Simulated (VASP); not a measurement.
# Gap, carriers and strain in TlCl, part 3 of 7

Aim: the gap of TlCl, the masses at its band edges and their response to strain. The start is a cell from a database of measured crystal structures.

VASP 6.6.1, plane waves and PAW; the level of theory is named at each step.

So far, least gap on mesh and path (eV): step 3 (bands on a dense mesh, LDA) 1.84; step 5 (bands with spin-orbit coupling, LDA, spin-orbit coupling) 1.49.

The database entry behind the starting cell differs from later determinations by our own check (0.1 to 0.3 % short, probably kX units), so it need not match the best structure at ambient conditions.

**7. Dielectric tensor, Born charges and zone-centre modes**

This step: LDA; plane waves and PAW (Tl_d, Cl) (VASP 6.6.1).

Perturbation theory gives the screening, the Born charges and the zone-centre modes; it wants a tight threshold.

Contents of INCAR:

```
SYSTEM = TlCl
PREC = Accurate
ENCUT = 400
EDIFF = 1E-08
NELM = 100
ISMEAR = 0
SIGMA = 0.02
LREAL = .FALSE.
ALGO = Normal
GGA = CA
NBANDS = 16
LORBIT = 11
LWAVE = .FALSE.
LCHARG = .FALSE.
KPAR = 4
IBRION = 8
LEPSILON = .TRUE.
```

Contents of POSCAR:

```
TlCl
1.0
    3.8340000000      0.0000000000      0.0000000000
    0.0000000000      3.8340000000      0.0000000000
    0.0000000000      0.0000000000      3.8340000000
Tl Cl
1 1
Direct
    0.0000000000      0.0000000000      0.0000000000
    0.5000000000      0.5000000000      0.5000000000
```

Contents of KPOINTS:

```
Automatic mesh
0
Gamma
10 10 10
0 0 0
```

Potentials, in the order of the species: Tl_d and Cl (LDA family, release 64).

Run with:

```console
> mpirun -np 4 vasp_std
```

Output:

```text
[... set-up lines as in an earlier step ...]
 entering main loop
       N       E                     dE             d eps       ncg     rms          rms(c)
DAV:   1     0.828814064682E+02    0.82881E+02   -0.87937E+03  1912   0.892E+02
DAV:   2    -0.450748488387E+01   -0.87389E+02   -0.84382E+02  2320   0.211E+02
DAV:   3    -0.729340410406E+01   -0.27859E+01   -0.27822E+01  2136   0.348E+01
DAV:   4    -0.731152357828E+01   -0.18119E-01   -0.18118E-01  2336   0.327E+00
DAV:   5    -0.731177996611E+01   -0.25639E-03   -0.25639E-03  2184   0.364E-01    0.314E+00
DAV:   6    -0.697789086415E+01    0.33389E+00   -0.63484E-01  2048   0.439E+00    0.204E+00
DAV:   7    -0.695004864038E+01    0.27842E-01   -0.89177E-02  2112   0.149E+00    0.122E+00
DAV:   8    -0.694399715692E+01    0.60515E-02   -0.17796E-02  2136   0.875E-01    0.272E-01
DAV:   9    -0.694362277532E+01    0.37438E-03   -0.16508E-03  2136   0.215E-01    0.108E-01
DAV:  10    -0.694365780872E+01   -0.35033E-04   -0.16227E-04  2056   0.689E-02    0.406E-02
DAV:  11    -0.694365481892E+01    0.29898E-05   -0.22635E-05  2088   0.270E-02    0.136E-02
DAV:  12    -0.694365499762E+01   -0.17870E-06   -0.12021E-06  2216   0.722E-03    0.102E-02
DAV:  13    -0.694365469646E+01    0.30116E-06   -0.10610E-06  2040   0.554E-03    0.143E-03
DAV:  14    -0.694365469893E+01   -0.24725E-08   -0.43641E-08  2112   0.126E-03
   1 F= -.69436547E+01 E0= -.69436547E+01  d E =-.215754E-13
 Linear response reoptimize wavefunctions to high precision
DAV:   1    -0.694365469847E+01    0.46043E-09   -0.22226E-09  1616   0.240E-04
DAV:   2    -0.694365469849E+01   -0.21373E-10   -0.20734E-10  1184   0.886E-05
 Linear response G [H, r] |phi>, progress :
  Direction:   1
       N       E                     dE             d eps       ncg     rms
RMM:   1    -0.920324920347E+02   -0.92032E+02   -0.19202E+01  3310   0.801E+01
RMM:   2    -0.808214724322E+02    0.11211E+02   -0.59488E+00  2996   0.123E+01
RMM:   3    -0.808728334289E+02   -0.51361E-01   -0.12435E-01  2971   0.181E+00
RMM:   4    -0.808743505511E+02   -0.15171E-02   -0.48909E-03  3131   0.261E-01
RMM:   5    -0.808743632497E+02   -0.12699E-04   -0.25981E-04  3251   0.505E-02
RMM:   6    -0.808743648114E+02   -0.15617E-05   -0.90030E-05  3319   0.100E-02
RMM:   7    -0.808743577977E+02    0.70138E-05    0.23430E-05  3276   0.269E-03
RMM:   8    -0.808743604409E+02   -0.26432E-05   -0.22913E-05  2597   0.114E-03
RMM:   9    -0.808743587282E+02    0.17127E-05   -0.29046E-05  2179   0.855E-04
RMM:  10    -0.808743615087E+02   -0.27805E-05   -0.49856E-05  2026   0.803E-04
RMM:  11    -0.808743581318E+02    0.33769E-05   -0.59441E-05  1884   0.798E-04
RMM:  12    -0.808743635023E+02   -0.53705E-05   -0.11782E-04  1750   0.793E-04
 Linear response G [H, r] |phi>, progress :
  Direction:   2
       N       E                     dE             d eps       ncg     rms
RMM:   1    -0.860588568578E+02   -0.86059E+02   -0.58682E+01  3290   0.776E+01
RMM:   2    -0.817315420439E+02    0.43273E+01   -0.39964E+00  2987   0.113E+01
RMM:   3    -0.817772717015E+02   -0.45730E-01   -0.63085E-02  2954   0.146E+00
RMM:   4    -0.817782080158E+02   -0.93631E-03   -0.19066E-03  3122   0.198E-01
RMM:   5    -0.817782246964E+02   -0.16681E-04   -0.15707E-04  3248   0.342E-02
RMM:   6    -0.817782278507E+02   -0.31543E-05   -0.12923E-04  3331   0.660E-03
RMM:   7    -0.817782176320E+02    0.10219E-04    0.22100E-05  3299   0.206E-03
RMM:   8    -0.817782199887E+02   -0.23566E-05    0.15295E-04  2561   0.112E-03
RMM:   9    -0.817782183886E+02    0.16001E-05    0.18290E-04  2127   0.968E-04
RMM:  10    -0.817782204017E+02   -0.20131E-05    0.14567E-04  2005   0.935E-04
RMM:  11    -0.817782176772E+02    0.27245E-05    0.18257E-04  1894   0.939E-04
RMM:  12    -0.817782209110E+02   -0.32338E-05    0.19062E-04  1768   0.934E-04
 Linear response G [H, r] |phi>, progress :
  Direction:   3
       N       E                     dE             d eps       ncg     rms
RMM:   1    -0.838820774306E+02   -0.83882E+02   -0.65727E+01  3166   0.780E+01
RMM:   2    -0.825519214791E+02    0.13302E+01   -0.30346E+00  2981   0.112E+01
RMM:   3    -0.825908413183E+02   -0.38920E-01   -0.47499E-02  2921   0.137E+00
RMM:   4    -0.825917230079E+02   -0.88169E-03   -0.28002E-03  3047   0.205E-01
RMM:   5    -0.825918070635E+02   -0.84056E-04   -0.17929E-03  3179   0.334E-02
RMM:   6    -0.825917139807E+02    0.93083E-04   -0.91368E-04  3272   0.663E-03
RMM:   7    -0.825917241126E+02   -0.10132E-04   -0.79564E-04  3158   0.243E-03
RMM:   8    -0.825917856799E+02   -0.61567E-04   -0.14062E-03  2464   0.162E-03
RMM:   9    -0.825917498485E+02    0.35831E-04   -0.10437E-03  2040   0.151E-03
RMM:  10    -0.825917785096E+02   -0.28661E-04   -0.13052E-03  1906   0.147E-03
RMM:  11    -0.825917142501E+02    0.64260E-04   -0.68599E-04  1827   0.148E-03
 Linear response to external field (no local field effect), progress :
  Direction:   1
       N       E                     dE             d eps       ncg     rms          rms(c)
RMM:   1    -0.858096111264E+00   -0.85810E+00   -0.41794E+00  3589   0.377E+00
RMM:   2    -0.881207576087E+00   -0.23111E-01   -0.17077E-02  2992   0.643E-01
RMM:   3    -0.881464812393E+00   -0.25724E-03   -0.36498E-04  2893   0.833E-02
RMM:   4    -0.881465815645E+00   -0.10033E-05   -0.17325E-05  2990   0.138E-02
RMM:   5    -0.881465689873E+00    0.12577E-06   -0.84344E-07  2952   0.266E-03
RMM:   6    -0.881465691067E+00   -0.11935E-08   -0.11280E-07  2480   0.558E-04
RMM:   7    -0.881465686679E+00    0.43872E-08   -0.67116E-08  1765   0.147E-04
 change of polarisation eV/A/(eV/A) component  1 :     1.763     0.460    -0.002
 dielectric tensor                  component  1 :     6.660     1.476    -0.007
 Linear response to external field (no local field effect), progress :
  Direction:   2
       N       E                     dE             d eps       ncg     rms          rms(c)
RMM:   1    -0.770406271913E+00   -0.77041E+00   -0.33472E+00  3575   0.367E+00
RMM:   2    -0.804673556620E+00   -0.34267E-01   -0.11479E-02  2999   0.550E-01
RMM:   3    -0.804807498073E+00   -0.13394E-03   -0.15470E-04  2897   0.660E-02
RMM:   4    -0.804808558762E+00   -0.10607E-05   -0.44036E-06  2968   0.955E-03
RMM:   5    -0.804808558142E+00    0.62003E-09   -0.18442E-07  2950   0.160E-03
RMM:   6    -0.804808558251E+00   -0.10924E-09   -0.20065E-08  2484   0.301E-04
 change of polarisation eV/A/(eV/A) component  2 :     0.460     1.610    -0.373
 dielectric tensor                  component  2 :     1.476     6.168    -1.197
 Linear response to external field (no local field effect), progress :
  Direction:   3
       N       E                     dE             d eps       ncg     rms          rms(c)
RMM:   1    -0.741015221174E+00   -0.74102E+00   -0.32229E+00  3519   0.356E+00
RMM:   2    -0.773828988386E+00   -0.32814E-01   -0.10599E-02  2976   0.546E-01
RMM:   3    -0.773958767419E+00   -0.12978E-03   -0.11787E-04  2918   0.595E-02
RMM:   4    -0.773959909452E+00   -0.11420E-05   -0.22646E-06  2957   0.760E-03
RMM:   5    -0.773959924575E+00   -0.15124E-07   -0.63985E-08  2889   0.115E-03
RMM:   6    -0.773959921522E+00    0.30536E-08    0.32981E-08  2374   0.197E-04
 change of polarisation eV/A/(eV/A) component  3 :    -0.002    -0.373     1.548
 dielectric tensor                  component  3 :    -0.007    -1.197     5.970
 Linear response to external field, progress :
  Direction:   1
       N       E                     dE             d eps       ncg     rms          rms(c)
RMM:   1    -0.789840389251E+00   -0.78984E+00   -0.35832E+00  7979   0.367E+00
RMM:   2    -0.819903474197E+00   -0.30063E-01   -0.13051E-02  6740   0.579E-01    0.167E+00
RMM:   3    -0.747410904518E+00    0.72493E-01   -0.81347E-02  5738   0.162E+00    0.816E-01
RMM:   4    -0.759602825743E+00   -0.12192E-01   -0.49549E-02  6555   0.122E+00    0.262E-01
RMM:   5    -0.772258103726E+00   -0.12655E-01   -0.11257E-03  6569   0.235E-01    0.377E-02
RMM:   6    -0.772424018535E+00   -0.16591E-03   -0.44673E-05  6762   0.393E-02    0.157E-02
RMM:   7    -0.773055288650E+00   -0.63127E-03   -0.17915E-06  6738   0.924E-03    0.395E-03
RMM:   8    -0.773094768808E+00   -0.39480E-04   -0.15231E-07  6855   0.138E-03    0.760E-04
RMM:   9    -0.773097080894E+00   -0.23121E-05   -0.22445E-07  6982   0.836E-04    0.149E-04
RMM:  10    -0.773094506929E+00    0.25740E-05   -0.31592E-07  5484   0.257E-04    0.111E-04
RMM:  11    -0.773095822293E+00   -0.13154E-05   -0.15365E-07  5468   0.119E-04    0.973E-06
 change of polarisation eV/A/(eV/A) component  1 :     1.446     0.132    -0.070
 dielectric tensor                  component  1 :     5.643     0.422    -0.223
 Linear response to external field, progress :
  Direction:   2
       N       E                     dE             d eps       ncg     rms          rms(c)
RMM:   1    -0.789838309557E+00   -0.78984E+00   -0.35831E+00  7981   0.367E+00
RMM:   2    -0.819903461648E+00   -0.30065E-01   -0.13053E-02  6738   0.579E-01    0.167E+00
RMM:   3    -0.747417325799E+00    0.72486E-01   -0.81414E-02  5742   0.162E+00    0.816E-01
RMM:   4    -0.759601964275E+00   -0.12185E-01   -0.49528E-02  6556   0.122E+00    0.262E-01
RMM:   5    -0.772257301303E+00   -0.12655E-01   -0.11248E-03  6563   0.235E-01    0.377E-02
RMM:   6    -0.772424400220E+00   -0.16710E-03   -0.44574E-05  6771   0.393E-02    0.157E-02
RMM:   7    -0.773055317749E+00   -0.63092E-03   -0.17782E-06  6720   0.923E-03    0.394E-03
RMM:   8    -0.773094882017E+00   -0.39564E-04   -0.84068E-08  6851   0.138E-03    0.756E-04
RMM:   9    -0.773097093073E+00   -0.22111E-05   -0.12257E-07  6959   0.834E-04    0.149E-04
RMM:  10    -0.773094511112E+00    0.25820E-05   -0.38197E-07  5480   0.256E-04    0.111E-04
RMM:  11    -0.773095828483E+00   -0.13174E-05    0.13209E-07  5462   0.119E-04    0.970E-06
 change of polarisation eV/A/(eV/A) component  2 :     0.133     1.446    -0.070
 dielectric tensor                  component  2 :     0.425     5.643    -0.226
 Linear response to external field, progress :
  Direction:   3
       N       E                     dE             d eps       ncg     rms          rms(c)
RMM:   1    -0.789838899631E+00   -0.78984E+00   -0.35831E+00  7981   0.367E+00
RMM:   2    -0.819903462035E+00   -0.30065E-01   -0.13053E-02  6737   0.579E-01    0.167E+00
RMM:   3    -0.747416069866E+00    0.72487E-01   -0.81402E-02  5737   0.162E+00    0.816E-01
RMM:   4    -0.759602025232E+00   -0.12186E-01   -0.49529E-02  6551   0.122E+00    0.262E-01
RMM:   5    -0.772257489158E+00   -0.12655E-01   -0.11249E-03  6562   0.235E-01    0.377E-02
RMM:   6    -0.772424430369E+00   -0.16694E-03   -0.44612E-05  6764   0.393E-02    0.157E-02
RMM:   7    -0.773055299575E+00   -0.63087E-03   -0.17736E-06  6736   0.923E-03    0.394E-03
RMM:   8    -0.773094877707E+00   -0.39578E-04   -0.65530E-08  6856   0.138E-03    0.755E-04
RMM:   9    -0.773097085482E+00   -0.22078E-05   -0.64369E-08  6992   0.833E-04    0.149E-04
RMM:  10    -0.773094503433E+00    0.25820E-05   -0.93826E-09  5483   0.256E-04    0.111E-04
RMM:  11    -0.773095823507E+00   -0.13201E-05   -0.24902E-07  5478   0.119E-04    0.970E-06
 change of polarisation eV/A/(eV/A) component  3 :     0.044     0.018     1.446
 dielectric tensor                  component  3 :     0.140     0.059     5.643
 Linear response DOF=           2
 Linear response progress:
  Degree of freedom:   1/  2
       N       E                     dE             d eps       ncg     rms          rms(c)
RMM:   1    -0.339034795744E+00   -0.33903E+00   -0.24881E-01  6447   0.355E+00
RMM:   2    -0.340217529738E+00   -0.11827E-02   -0.25769E-03  6199   0.390E-01    0.358E-02
RMM:   3    -0.339958952222E+00    0.25858E-03   -0.41762E-05  7064   0.479E-02    0.200E-02
RMM:   4    -0.339647457395E+00    0.31149E-03   -0.66649E-06  6838   0.158E-02    0.346E-03
RMM:   5    -0.339658880428E+00   -0.11423E-04   -0.15925E-07  7163   0.259E-03    0.206E-03
RMM:   6    -0.339664324243E+00   -0.54438E-05   -0.12543E-07  7035   0.211E-03    0.439E-04
RMM:   7    -0.339665564010E+00   -0.12398E-05   -0.23432E-09  7408   0.351E-04    0.239E-04
RMM:   8    -0.339667300721E+00   -0.17367E-05   -0.21162E-09  7227   0.264E-04    0.265E-05
RMM:   9    -0.339667120005E+00    0.18072E-06   -0.25664E-10  7719   0.429E-05    0.101E-05
RMM:  10    -0.339667059868E+00    0.60137E-07   -0.41765E-10  7318   0.146E-05    0.153E-06
RMM:  11    -0.339667060537E+00   -0.66898E-09   -0.36117E-10  6915   0.820E-06    0.449E-07
 first order change of Fermi-energy   0.97609E-04
 force on displaced ion       1 direction 1 :   0.132   0.000  -0.000
 Born effective charge ion    1 direction 1 :   2.058   0.000   0.000
 Linear response progress:
  Degree of freedom:   2/  2
       N       E                     dE             d eps       ncg     rms          rms(c)
RMM:   1    -0.190972597969E+00   -0.19097E+00    0.32009E-02  8274   0.209E+00
RMM:   2    -0.190393274058E+00    0.57932E-03   -0.20393E-03  6320   0.224E-01    0.536E-02
RMM:   3    -0.190762761847E+00   -0.36949E-03   -0.62224E-05  6251   0.380E-02    0.286E-02
RMM:   4    -0.191126146153E+00   -0.36338E-03   -0.30957E-05  6068   0.251E-02    0.749E-03
RMM:   5    -0.191097175904E+00    0.28970E-04   -0.22157E-06  6556   0.804E-03    0.226E-03
RMM:   6    -0.191103975754E+00   -0.67998E-05   -0.85487E-08  6558   0.156E-03    0.104E-03
RMM:   7    -0.191102798561E+00    0.11772E-05   -0.48853E-09  6649   0.500E-04    0.277E-04
RMM:   8    -0.191103270275E+00   -0.47171E-06   -0.12832E-09  6579   0.142E-04    0.402E-05
RMM:   9    -0.191103303472E+00   -0.33197E-07    0.21739E-10  6839   0.512E-05    0.108E-05
RMM:  10    -0.191103237205E+00    0.66267E-07    0.56607E-09  6777   0.133E-05    0.130E-06
RMM:  11    -0.191103254101E+00   -0.16896E-07   -0.91661E-09  4999   0.574E-06    0.634E-07
RMM:  12    -0.191103253754E+00    0.34668E-09   -0.49500E-09  3271   0.493E-06    0.924E-08
 first order change of Fermi-energy   0.10675E-02
 force on displaced ion       2 direction 1 :   0.095   0.000  -0.000
 Born effective charge ion    2 direction 1 :  -2.059   0.000   0.000
 Born effective charges drift removed
 Linear response finished
```

Run time: 71 s. Hardware: 4 MPI ranks of Intel Xeon 6975P-C (Granite Rapids), shared host; peak memory 1.3 GiB.

OUTCAR, selected parts (step 7):

```text
   k-points           NKPTS =     56   k-points in BZ     NKDIM =     56   number of bands    NBANDS=     16

   NELECT =      20.0000    total number of electrons

  Total       -1.1259884     -1.1259884     -1.1259884     -0.0000000      0.0000000      0.0000000
  in kB      -32.0101837    -32.0101837    -32.0101837     -0.0000000      0.0000000      0.0000000
  external PRESSURE =     -32.0101837 kB  Pullay stress =       0.0000000 kB

 MACROSCOPIC STATIC DIELECTRIC TENSOR (including local field effects in DFT)
 ------------------------------------------------------
           5.642564     0.000000     0.000000
           0.000000     5.642564     0.000000
          -0.000000    -0.000000     5.642564
 ------------------------------------------------------

 PIEZOELECTRIC TENSOR (including local field effects)  for field in x, y, z        (C/m^2)
          XX          YY          ZZ          XY          YZ          ZX
  --------------------------------------------------------------------------------
  x     0.00000     0.00000     0.00000     0.00000     0.00000     0.00000
  y     0.00000     0.00000     0.00000     0.00000     0.00000     0.00000
  z     0.00000     0.00000     0.00000     0.00000     0.00000     0.00000

 BORN EFFECTIVE CHARGES (including local field effects) (in |e|, cummulative output)
 ---------------------------------------------------------------------------------
 ion    1
    1     2.05859     0.00000    -0.00000
    2     0.00000     2.05859     0.00000
    3     0.00000    -0.00000     2.05859
 ion    2
    1    -2.05859    -0.00000     0.00000
    2    -0.00000    -2.05859    -0.00000
    3    -0.00000     0.00000    -2.05859

 Eigenvectors and eigenvalues of the dynamical matrix
 ----------------------------------------------------

   1 f  =    0.058667 THz     0.368618 2PiTHz    1.956935 cm-1     0.242629 meV
             X         Y         Z           dx          dy          dz
      0.000000  0.000000  0.000000     0.896287   -0.001956    0.000385
      1.917000  1.917000  1.917000     0.443470   -0.000968    0.000190

   2 f  =    0.058667 THz     0.368618 2PiTHz    1.956935 cm-1     0.242629 meV
             X         Y         Z           dx          dy          dz
      0.000000  0.000000  0.000000    -0.001896   -0.782928    0.436295
      1.917000  1.917000  1.917000    -0.000938   -0.387382    0.215873

   3 f  =    0.058667 THz     0.368618 2PiTHz    1.956935 cm-1     0.242629 meV
             X         Y         Z           dx          dy          dz
      0.000000  0.000000  0.000000    -0.000616   -0.436295   -0.782930
      1.917000  1.917000  1.917000    -0.000305   -0.215873   -0.387383

   4 f/i=    0.903749 THz     5.678424 2PiTHz   30.145830 cm-1     3.737605 meV
             X         Y         Z           dx          dy          dz
      0.000000  0.000000  0.000000     0.441649   -0.040040   -0.003122
      1.917000  1.917000  1.917000    -0.892606    0.080924    0.006309

   5 f/i=    0.903749 THz     5.678424 2PiTHz   30.145830 cm-1     3.737605 meV
             X         Y         Z           dx          dy          dz
      0.000000  0.000000  0.000000    -0.003494   -0.003962   -0.443439
      1.917000  1.917000  1.917000     0.007061    0.008007    0.896225

   6 f/i=    0.903749 THz     5.678424 2PiTHz   30.145830 cm-1     3.737605 meV
             X         Y         Z           dx          dy          dz
      0.000000  0.000000  0.000000     0.040009    0.441642   -0.004261
      1.917000  1.917000  1.917000    -0.080862   -0.892592    0.008611

 MACROSCOPIC STATIC DIELECTRIC TENSOR IONIC CONTRIBUTION
 ------------------------------------------------------
         118.277388     0.000000    -0.000000
           0.000000   118.277388     0.000000
          -0.000000    -0.000000   118.277388
 ------------------------------------------------------

 ELASTIC MODULI CONTR FROM IONIC RELAXATION (kBar)
 Direction    XX          YY          ZZ          XY          YZ          ZX
 --------------------------------------------------------------------------------
 XX           0.0000      0.0000      0.0000      0.0000      0.0000      0.0000
 YY           0.0000      0.0000      0.0000      0.0000      0.0000      0.0000
 ZZ           0.0000      0.0000      0.0000      0.0000      0.0000      0.0000
 XY           0.0000      0.0000      0.0000      0.0000      0.0000      0.0000
 YZ           0.0000      0.0000      0.0000      0.0000      0.0000      0.0000
 ZX           0.0000      0.0000      0.0000      0.0000      0.0000      0.0000
 --------------------------------------------------------------------------------

 PIEZOELECTRIC TENSOR IONIC CONTR  for field in x, y, z        (C/m^2)
          XX          YY          ZZ          XY          YZ          ZX
  --------------------------------------------------------------------------------
  x     0.00000     0.00000     0.00000     0.00000     0.00000     0.00000
  y     0.00000     0.00000     0.00000     0.00000     0.00000     0.00000
  z     0.00000     0.00000     0.00000     0.00000     0.00000     0.00000

[... 8 parts as in an earlier step ...]

[... 3 further parts left out ...]
```

Energies printed during the response cycles are not total energies of the cell. The dielectric response converges more slowly with the mesh than energies do, so tensor and charges may still move on a finer one. With imaginary modes the cell is no minimum, so the ionic parts of its dielectric, piezoelectric and elastic tensors have no meaning.

Numbers from this step:

```
bands                     : 16
irreducible k-points      : 56
pressure of the cell      : -3.201 GPa
largest force of the cell : 0 eV/Å
Fermi energy              : 2.567 eV
conduction bottom at k    : 0.5, 0, 0
```

Electronic dielectric tensor with local fields:

```
5.64 0.00 0.00
0.00 5.64 0.00
0.00 0.00 5.64
```

Ionic part of the static dielectric tensor:

```
118.3   0.0   0.0
  0.0 118.3   0.0
  0.0   0.0 118.3
```

Born effective charge (e), principal values of the symmetric part by kind of site:

```tsv
atom	atoms with these values	low	middle	high	mean
Tl1	1	2.06	2.06	2.06	2.06
Cl2	1	-2.06	-2.06	-2.06	-2.06
```

In full for Cl2:

```
-2.06  0.00  0.00
 0.00 -2.06  0.00
 0.00  0.00 -2.06
```

Transverse limit, no LO-TO splitting. The modes at Γ (shares of kinetic energy by element, %) (negative means imaginary):

```tsv
mode	frequency (cm⁻¹)	symmetry	IR	Tl %	Cl %
1	-30.1	T1u	0.14	20	80
2	-30.1	T1u	0.14	20	80
3	-30.1	T1u	0.14	20	80
4	2.0	acoustic	5.9e-4	80	20
5	2.0	acoustic	5.9e-4	80	20
6	2.0	acoustic	5.9e-4	80	20
```

Displacements in mode 1 (-30.1 cm⁻¹), the largest set to 1:
```
Tl1  0.02  0.21  0.00
Cl2 -0.09 -1.00  0.01
```

[end of part 3 of 7]

[Lines on the potential files, build, host, timing and source positions are cut from VASP's logs without a mark.]

[Logs are printed without paths, hosts, clocks, repeated set-up lines and the standing remarks that a program may print on its own settings, such as how far it seeks lower states.]

[Hosts, paths, dates, database ids (printed as entryN), source tags and the programs' standing remarks are cut or masked in the printed files.]

[In band tables of VASP the shares of atoms and orbitals are scaled to a sum of 1 inside the atoms' spheres.]
